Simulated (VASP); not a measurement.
# BiPd3 (Fm-3m) in VASP: a series of runs

The runs below take BiPd3 through single point, with LDA, BLYP, r2SCAN.

Everything below comes from runs of VASP 6.6.1. Logs are shortened: lines on timing, memory, paths and dates and some standing lists are left out, and cuts for length are marked.

### 1 The cell of the first run

It takes space group Fm-3m (No. 225, cubic). The conventional cell has a = 6.526 Å, b = 6.526 Å, c = 6.526 Å, α = 90.00°, β = 90.00°, γ = 90.00°. Bi (site symmetry m-3m) has 14 Pd at 2.83 to 3.26 Å within 3.7 Å. Within 3.7 Å of Pd (site symmetry -43m) lie 10 Pd at 2.83 to 3.26 Å and 4 Bi at 2.83 Å. Within 3.7 Å of Pd (site symmetry m-3m) lie 8 Pd at 2.83 Å and 6 Bi at 3.26 Å.

### 2 Single point, LDA

Contents of INCAR:

```
ALGO = Normal
EDIFF = 1E-6
ENCUT = 520
ISIF = 2
ISMEAR = 0
LASPH = True
LCHARG = False
LREAL = False
LWAVE = False
NBANDS = 30
NELM = 60
PREC = Accurate
SIGMA = 0.1
```

Contents of KPOINTS:

```
k-points
0
Gamma
  6 6 6
```

Contents of POSCAR:

```
BiPd3
1.0
    0.0000000000      3.2630860000      3.2630860000
    3.2630860000      0.0000000000      3.2630860000
    3.2630860000      3.2630860000      0.0000000000
Bi Pd
1 3
Direct
    0.5000000000      0.5000000000      0.5000000000
    0.7500000000      0.7500000000      0.7500000000
    0.2500000000      0.2500000000      0.2500000000
    0.0000000000      0.0000000000      0.0000000000
```

Potentials or basis: VASP PAW LDA potentials, release 64 (Bi_d, Pd).

Started as:

```
$ cat potpaw_LDA.64/Bi_d/POTCAR potpaw_LDA.64/Pd/POTCAR > POTCAR
$ mpirun -np 1 vasp_std > vasp.out
```

OUTCAR:

```text
EDIFF = 1E-6
   ENCUT = 520
   ISIF = 2
   ISMEAR = 0
   LASPH = True
   LREAL = False
   NELM = 60
   PREC = Accurate

 ion  position               nearest neighbor table
   1  0.500  0.500  0.500-   2 2.83   3 2.83   3 2.83   3 2.83   3 2.83   2 2.83   2 2.83   2 2.83
                             4 3.26   4 3.26   4 3.26   4 3.26   4 3.26   4 3.26
   2  0.750  0.750  0.750-   1 2.83   4 2.83   1 2.83   1 2.83   1 2.83   4 2.83   4 2.83   4 2.83
                             3 3.26   3 3.26   3 3.26   3 3.26   3 3.26   3 3.26
   3  0.250  0.250  0.250-   1 2.83   4 2.83   4 2.83   4 2.83   4 2.83   1 2.83   1 2.83   1 2.83
                             2 3.26   2 3.26   2 3.26   2 3.26   2 3.26   2 3.26
   4  0.000  0.000  0.000-   2 2.83   3 2.83   2 2.83   2 2.83   2 2.83   3 2.83   3 2.83   3 2.83
                             1 3.26   1 3.26   1 3.26   1 3.26   1 3.26   1 3.26

  LATTYP: Found a face centered cubic cell.
 ALAT       =     6.5261720000

  Lattice vectors:

 A1 = (   0.0000000000,   3.2630860000,   3.2630860000)
 A2 = (   3.2630860000,   0.0000000000,   3.2630860000)
 A3 = (   3.2630860000,   3.2630860000,   0.0000000000)

Analysis of symmetry for initial positions (statically):
=====================================================================
 Subroutine PRICEL returns:
 Original cell was already a primitive cell.

 Routine SETGRP: Setting up the symmetry group for a
 face centered cubic supercell.

 Subroutine GETGRP returns: Found 48 space group operations
 (whereof 48 operations were pure point group operations)
 out of a pool of 48 trial point group operations.

The static configuration has the point symmetry O_h .

Analysis of symmetry for dynamics (positions and initial velocities):
=====================================================================
 Subroutine PRICEL returns:
 Original cell was already a primitive cell.

 Routine SETGRP: Setting up the symmetry group for a
 face centered cubic supercell.

 Subroutine GETGRP returns: Found 48 space group operations
 (whereof 48 operations were pure point group operations)
 out of a pool of 48 trial point group operations.

The dynamic configuration has the point symmetry O_h .

 Subroutine INISYM returns: Found 48 space group operations
 (whereof 48 operations are pure point group operations),
 and found     1 'primitive' translations

----------------------------------------------------------------------------------------

                                     Primitive cell

  volume of cell :      69.4889

  direct lattice vectors                    reciprocal lattice vectors
     0.000000000  3.263086000  3.263086000    -0.153229182  0.153229182  0.153229182
     3.263086000  0.000000000  3.263086000     0.153229182 -0.153229182  0.153229182
     3.263086000  3.263086000  0.000000000     0.153229182  0.153229182 -0.153229182

  length of vectors
     4.614700476  4.614700476  4.614700476     0.265400729  0.265400729  0.265400729

  position of ions in fractional coordinates (direct lattice)
     0.500000000  0.500000000  0.500000000
     0.750000000  0.750000000  0.750000000
     0.250000000  0.250000000  0.250000000
     0.000000000  0.000000000  0.000000000

  ion indices of the primitive-cell ions
   primitive index   ion index
                 1           1
                 2           2
                 3           3
                 4           4

----------------------------------------------------------------------------------------

 KPOINTS: k-points

Automatic generation of k-mesh.
 Grid dimensions read from file:
 generate k-points for:    6    6    6

 Generating k-lattice:

  Cartesian coordinates                     Fractional coordinates (reciprocal lattice)
    -0.025538197  0.025538197  0.025538197     0.166666667  0.000000000  0.000000000
     0.025538197 -0.025538197  0.025538197     0.000000000  0.166666667  0.000000000
     0.025538197  0.025538197 -0.025538197     0.000000000  0.000000000  0.166666667

  Length of vectors
     0.044233455  0.044233455  0.044233455

  Shift w.r.t. Gamma in fractional coordinates (k-lattice)
     0.000000000  0.000000000  0.000000000

 Subroutine IBZKPT returns following result:
 ===========================================

 Found     16 irreducible k-points:

 Following reciprocal coordinates:
            Coordinates               Weight
  0.000000  0.000000  0.000000      1.000000
  0.166667  0.000000  0.000000      8.000000
  0.333333  0.000000  0.000000      8.000000
  0.500000  0.000000  0.000000      4.000000
  0.166667  0.166667  0.000000      6.000000
  0.333333  0.166667  0.000000     24.000000
[... 8 lines left out ...]
 -0.333333  0.333333  0.166667     24.000000
 -0.333333  0.500000  0.166667     12.000000
   k-points           NKPTS =     16   k-points in BZ     NKDIM =     16   number of bands    NBANDS=     30
   number of dos      NEDOS =    301   number of ions     NIONS =      4
   total plane-waves  NPLWV =  46656
   dimension x,y,z NGX =    36 NGY =   36 NGZ =   36
   dimension x,y,z NGXF=    72 NGYF=   72 NGZF=   72
   ions per type =               1   3
   NGX,Y,Z   is equivalent  to a cutoff of  12.97, 12.97, 12.97 a.u.
   NGXF,Y,Z  is equivalent  to a cutoff of  25.94, 25.94, 25.94 a.u.
 SYSTEM =  unknown system
   PREC   = accura    normal or accurate (medium, high low for compatibility)
   ISTART =      0    job   : 0-new  1-cont  2-samecut
   ICHARG =      2    charge: 1-file 2-atom 10-const
   ISPIN  =      1    spin polarized calculation?
   LNONCOLLINEAR =      F non collinear calculations
   LSORBIT =      F    spin-orbit coupling
   LASPH  =      T    aspherical Exc in radial PAW
   ENCUT  =  520.0 eV  38.22 Ry    6.18 a.u.   8.58  8.58  8.58*2*pi/ulx,y,z
   NELM   =     60;   NELMIN=  2; NELMDL= -5     # of ELM steps
   EDIFF  = 0.1E-05   stopping-criterion for ELM
   LREAL  =      F    real-space projection
   EDIFFG = 0.1E-04   stopping-criterion for IOM
   NSW    =      0    number of steps for IOM
   IBRION =     -1    ionic relax: 0-MD 1-quasi-New 2-CG
   NFREE  =      0    steps in history (QN), initial steepest desc. (CG)
   ISIF   =      2    stress and relaxation
   ISYM   =      2    0-nonsym 1-usesym 2-fastsym
   POTIM  = 0.5000    time-step for ionic-motion
   TEBEG  =    0.0;   TEEND  =   0.0 temperature during run
   PSTRESS=    0.0 pullay stress
   NELECT =      45.0000    total number of electrons
   NUPDOWN=      -1.0000    fix difference up-down
   EMIN   =  10.00;   EMAX   =-10.00  energy-range for DOS
   EFERMI =   0.00;   METHOD = LEGACY
   ISMEAR =     0;   SIGMA  =   0.10  broadening in eV -4-tet -1-fermi 0-gaus
   EFERMI_NEDOS =   21; number of points for ismear=-14 and -15
   IALGO  =     38    algorithm
   IMIX   =      4    mixing-type and parameters
     AMIX     =   0.40;   BMIX     =  1.00
     AMIX_MAG =   1.60;   BMIX_MAG =  1.00
  volume/ion in A,a.u.               =      17.37       117.23
  Fermi-wavevector in a.u.,A,eV,Ry     =   1.416361  2.676533 27.294337  2.006077
  Thomas-Fermi vector in A             =   2.537703
   LORBIT       =      0    0 simple, 1 ext, 2 COOP (PROOUT), +10 PAW based schemes
   GGA     = CA    functional components
   LHFCALC =     F    Hartree Fock is set to
   AEXX    =    0.0000 exact exchange contribution
   IVDW    =     0    specifies the selected vdW correction
   LEPSILON=     F    determine dielectric tensor
   LRPA    =     F    only Hartree local field effects (RPA)
 non-spin polarized calculation
 Gauss-broadening in eV      SIGMA  =   0.10
  energy-cutoff  :      520.00
  volume of cell :       69.49
 maximum number of plane-waves:      1895
 NGX is ok and might be reduce to    36
   NGX = 17   NGY = 17   NGZ = 17

 number of electron      44.9999996 magnetization

 Free energy of the ion-electron system (eV)
  ---------------------------------------------------
  ext. energy  EPLUGINS =         0.00000000
  ---------------------------------------------------
  free energy    TOTEN  =       -24.84692965 eV

  energy without entropy =      -24.83208388  energy(sigma->0) =      -24.83950676

 E-fermi :   9.8848     XC(G=0): -12.8132

 val. band max:        9.8021450146   @ k =   0.5000   0.3333   0.0000
 cond. band min:       9.9026611116   @ k =  -0.3333   0.3333   0.1667
 fundamental gap:      0.1005160970
 Fermi energy:         9.8848482900

 k-point     1 :       0.0000    0.0000    0.0000
  band No.  band energies     occupation
      1     -12.8915      2.00000
      2     -12.8915      2.00000
      3     -12.8915      2.00000
      4     -12.8531      2.00000
      5     -12.8531      2.00000
      6      -2.4326      2.00000
[... 22 lines left out ...]
     29      15.7689      0.00000
     30      16.9280      0.00000

 k-point     2 :       0.1667    0.0000    0.0000
  band No.  band energies     occupation
      1     -12.8926      2.00000
      2     -12.8909      2.00000
      3     -12.8909      2.00000
      4     -12.8520      2.00000
      5     -12.8520      2.00000
      6      -2.2499      2.00000
[... 22 lines left out ...]
     29      16.3022      0.00000
     30      17.5150      0.00000

 k-point     3 :       0.3333    0.0000    0.0000
  band No.  band energies     occupation
      1     -12.8948      2.00000
      2     -12.8897      2.00000
      3     -12.8897      2.00000
      4     -12.8498      2.00000
      5     -12.8498      2.00000
      6      -1.8393      2.00000
[... 22 lines left out ...]
     29      16.9606      0.00000
     30      18.9805      0.00000

 k-point     4 :       0.5000    0.0000    0.0000
  band No.  band energies     occupation
      1     -12.8959      2.00000
      2     -12.8892      2.00000
      3     -12.8892      2.00000
      4     -12.8486      2.00000
      5     -12.8486      2.00000
      6      -1.6026      2.00000
[... 22 lines left out ...]
     29      19.1476      0.00000
     30      20.3677      0.00000

 k-point     5 :       0.1667    0.1667    0.0000
  band No.  band energies     occupation
      1     -12.8942      2.00000
      2     -12.8901      2.00000
      3     -12.8901      2.00000
      4     -12.8526      2.00000
      5     -12.8510      2.00000
      6      -2.1935      2.00000
[... 22 lines left out ...]
     29      15.9770      0.00000
     30      18.2432      0.00000
[... 262 lines left out ...]
     29      19.4435      0.00000
     30      21.6736      0.00000

 k-point    14 :       0.5000    0.3333    0.1667
  band No.  band energies     occupation
      1     -12.8965      2.00000
      2     -12.8900      2.00000
      3     -12.8876      2.00000
      4     -12.8516      2.00000
      5     -12.8473      2.00000
      6      -1.6118      2.00000
[... 22 lines left out ...]
     29      17.8427      0.00000
     30      20.1433      0.00000

 k-point    15 :      -0.3333    0.3333    0.1667
  band No.  band energies     occupation
      1     -12.8943      2.00000
      2     -12.8928      2.00000
      3     -12.8869      2.00000
      4     -12.8513      2.00000
      5     -12.8467      2.00000
      6      -1.4780      2.00000
[... 22 lines left out ...]
     29      18.2866      0.00000
     30      19.3221      0.00000

 k-point    16 :      -0.3333    0.5000    0.1667
  band No.  band energies     occupation
      1     -12.8982      2.00000
      2     -12.8900      2.00000
      3     -12.8859      2.00000
      4     -12.8530      2.00000
      5     -12.8456      2.00000
      6      -1.4413      2.00000
[... 22 lines left out ...]
     29      19.7230      0.00000
     30      20.4067      0.00000

------------------------ aborting loop because EDIFF is reached ----------------------------------------

  FORCE on cell =-STRESS in cart. coord.  units (eV):
  Direction    XX          YY          ZZ          XY          YZ          ZX
  --------------------------------------------------------------------------------------
  -------------------------------------------------------------------------------------
  Total       -3.0882808     -3.0882808     -3.0882808     -0.0000000     -0.0000000      0.0000000
  in kB      -71.2052157    -71.2052157    -71.2052157     -0.0000000     -0.0000000      0.0000000
  external PRESSURE =     -71.2052157 kB  Pullay stress =       0.0000000 kB

 VOLUME and BASIS-vectors are now :
 -----------------------------------------------------------------------------
  energy-cutoff  :      520.00
  volume of cell :       69.49
      direct lattice vectors                 reciprocal lattice vectors
     0.000000000  3.263086000  3.263086000    -0.153229182  0.153229182  0.153229182
     3.263086000  0.000000000  3.263086000     0.153229182 -0.153229182  0.153229182
     3.263086000  3.263086000  0.000000000     0.153229182  0.153229182 -0.153229182

 POSITION                                       TOTAL-FORCE (eV/Angst)
 -----------------------------------------------------------------------------------
      3.26309      3.26309      3.26309        -0.000000      0.000000      0.000000
      4.89463      4.89463      4.89463        -0.000000     -0.000000     -0.000000
      1.63154      1.63154      1.63154         0.000000      0.000000      0.000000
      0.00000      0.00000      0.00000        -0.000000      0.000000      0.000000
 -----------------------------------------------------------------------------------
    total drift:                                0.000000      0.000000      0.000000

  FREE ENERGIE OF THE ION-ELECTRON SYSTEM (eV)
  ---------------------------------------------------
  free  energy   TOTEN  =       -24.8469296513 eV

  energy  without entropy=      -24.8320838767  energy(sigma->0) =      -24.83950676
```

Wall time 18 s (1 thread of Intel Xeon Platinum 8488C (Sapphire Rapids), shared host); peak memory 0.18 GiB.

Results:

| Quantity | Value |
| --- | --- |
| Free energy | -24.8469 eV |
| Pressure | -7.1 GPa |
| Band gap on the k mesh | zero (an odd number of electrons rules out a gap without spin polarisation) |

Caveat: the cell stands under tension; spin-orbit coupling is left out, which moves the levels of the heavy elements.

### 3 Single point, BLYP

Contents of INCAR:

```
SYSTEM = BiPd3
  AGGAC = 1.0
  AGGAX = 1.0
  ALDAC = 0.0
  ALDAX = 1.0
  ALGO = Normal
  EDIFF = 1E-6
  ENCUT = 520
  GGA = B5
  ISIF = 2
  ISMEAR = 0
  LASPH = .TRUE.
  LCHARG = .TRUE.
  LELF = .TRUE.
  LREAL = .FALSE.
  LVHAR = .TRUE.
  LWAVE = .FALSE.
  NBANDS = 30
  NELM = 80
  PREC = Accurate
  SIGMA = 0.1
```

Contents of KPOINTS:

```
k-points
0
G
  6 6 6
  0 0 0
```

POSCAR is that of step 2.

Potentials or basis: VASP PAW PBE potentials, release 64 (Bi_d, Pd).

Started as:

```
$ cat potpaw_PBE.64/Bi_d/POTCAR potpaw_PBE.64/Pd/POTCAR > POTCAR
$ mpirun -np 1 vasp_std > vasp.out
```

Run time: 35 s. Hardware: 1 thread of Intel Xeon Platinum 8488C (Sapphire Rapids), shared host; peak memory 0.2 GiB.

It converged, with:

| Item | Value |
| --- | --- |
| Free energy | -16.7328 eV |
| Pressure | 13.6 GPa |
| Band gap on the k mesh | zero (an odd number of electrons rules out a gap without spin polarisation) |

Levels at points of the mesh, in eV from the Fermi level:
| k point | band 19 | band 20 | band 21 | band 22 | band 23 | band 24 | band 25 | band 26 |
| --- | --- | --- | --- | --- | --- | --- | --- | --- |
| (0.00, 0.00, 0.00) | -1.31 | -1.19 | -1.19 | -0.93 | 2.73 | 2.73 | 2.73 | 5.85 |
| (0.50, 0.00, 0.00) | -1.38 | -1.24 | -1.24 | -0.95 | 1.13 | 2.65 | 2.65 | 4.75 |
| (0.50, 0.50, 0.00) | -1.65 | -1.47 | -1.35 | -0.85 | -0.85 | -0.85 | 2.01 | 4.14 |

Caveat: the cell stands under pressure; the PAW data sets were made with another functional, which shifts forces and pressure a little; spin-orbit coupling is left out, which moves the levels of the heavy elements.

### 4 Single point, r2SCAN

POSCAR is that of step 3.

Contents of INCAR.step1:

```
PREC = Accurate
ENCUT = 520
ISMEAR = 0
SIGMA = 0.1
LREAL = F
LASPH = T
NELM = 80
NBANDS = 30
GGA = PE
ALGO = Normal
EDIFF = 1E-4
LWAVE = T
LCHARG = F
```

Contents of INCAR.step2:

```
PREC = Accurate
ENCUT = 520
EDIFF = 1E-6
ISMEAR = 0
SIGMA = 0.1
LREAL = F
LASPH = T
NELM = 80
ALGO = Normal
ISIF = 2
LWAVE = F
LCHARG = F
METAGGA = R2SCAN
LMIXTAU = T
NBANDS = 30
ISTART = 1
```

Contents of KPOINTS:

```
Automatic mesh
0
Gamma
  6 6 6
```

Started as:

```
$ cat potpaw_PBE.64/Bi_d/POTCAR potpaw_PBE.64/Pd/POTCAR > POTCAR
$ cp INCAR.step1 INCAR
$ mpirun -np 1 vasp_std > vasp.out
$ cp INCAR.step2 INCAR
$ mpirun -np 1 vasp_std > vasp.out
```

It took 78 s on 1 thread of Intel Xeon Platinum 8488C (Sapphire Rapids), shared host; peak memory 0.22 GiB.

Results (log left out):

```
Free energy            : -128.1796 eV
Pressure               : 0.8 GPa
Band gap on the k mesh : zero (an odd number of electrons rules out a gap without spin polarisation)
```

Levels at points of the mesh, in eV from the Fermi level:
```tsv
k point	band 18	band 19	band 20	band 21	band 22	band 23	band 24	band 25	band 26	band 27
(0.00, 0.00, 0.00)	-1.39	-1.39	-1.25	-1.25	-0.69	2.81	2.81	2.81	6.00	6.00
(0.50, 0.00, 0.00)	-1.45	-1.45	-1.29	-1.29	-0.98	1.33	2.72	2.72	4.88	4.88
(0.50, 0.50, 0.00)	-1.75	-1.71	-1.53	-1.43	-0.90	-0.89	-0.89	2.16	4.36	9.41
```

Caveat: the PAW data sets were made with another functional, which shifts forces and pressure a little; spin-orbit coupling is left out, which moves the levels of the heavy elements.

### 5 Summary

```csv
level,potentials or basis,gap on the mesh (eV),pressure (GPa)
LDA,"VASP PAW LDA potentials, release 64 (Bi_d, Pd)",none,-7.1
BLYP,"VASP PAW PBE potentials, release 64 (Bi_d, Pd)",none,13.6
r2SCAN,"VASP PAW PBE potentials, release 64 (Bi_d, Pd)",none,0.8
```

Alike in all rows: task single point; no spin polarisation; cell as given; k mesh 6 × 6 × 6; cutoff (eV) 520; smearing gaussian 0.1 eV.

Caveats: spin-orbit coupling is left out, which moves the levels of the heavy elements; the PAW data sets were made with another functional, which shifts forces and pressure a little (at least some runs); the cell stands under tension (at least some runs); the cell stands under pressure (at least some runs).

Total energies depend on the potentials used, so only differences within one code and one set of settings carry meaning.
